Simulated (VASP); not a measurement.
LaAlO$_{3}$ (cubic perovskite): the lattice constant a from VASP (plane waves, PAW) at several levels of theory. Static lattice.  The cubic phase exists only well above room temperature, so its measured lattice constant holds a thermal expansion that the static calculation lacks and that is comparable to most of the differences below. PBE's close match therefore doesn't show that it is the most accurate level here.

```
level   lattice constant a (Å)  error against measurement
------  ----------------------  -------------------------
LDA                      3.742                     -1.8 %
PBE                      3.812                     +0.1 %
PBEsol                   3.772                     -1.0 %
SCAN                     3.780                     -0.8 %
r2SCAN                   3.785                     -0.7 %
```

Measured: 3.810 Å (as given by Fedwa El-Mellouhi et al., Physical Review B (2013), arXiv:1211.6371).

The cell of the LDA run:

```xyz
5
Lattice="3.7415 0.0000 0.0000 0.0000 3.7415 0.0000 0.0000 0.0000 3.7415" Properties=species:S:1:pos:R:3 pbc="T T T"
La     0.0000     0.0000     0.0000
Al     1.8708     1.8708     1.8708
O      1.8708     0.0000     1.8708
O      0.0000     1.8708     1.8708
O      1.8708     1.8708     0.0000
```

Only levels that ran to the end are used. Left out are those held back, those with too coarse a band path, GW runs whose mesh misses a band edge, hybrids' fits of cells that aren't cubic and levels without matching references; a question may draw on a part of the rest.

The compound is LaAlO3 in the cubic perovskite structure, the ideal cubic form; the compound distorts at low or room temperature.
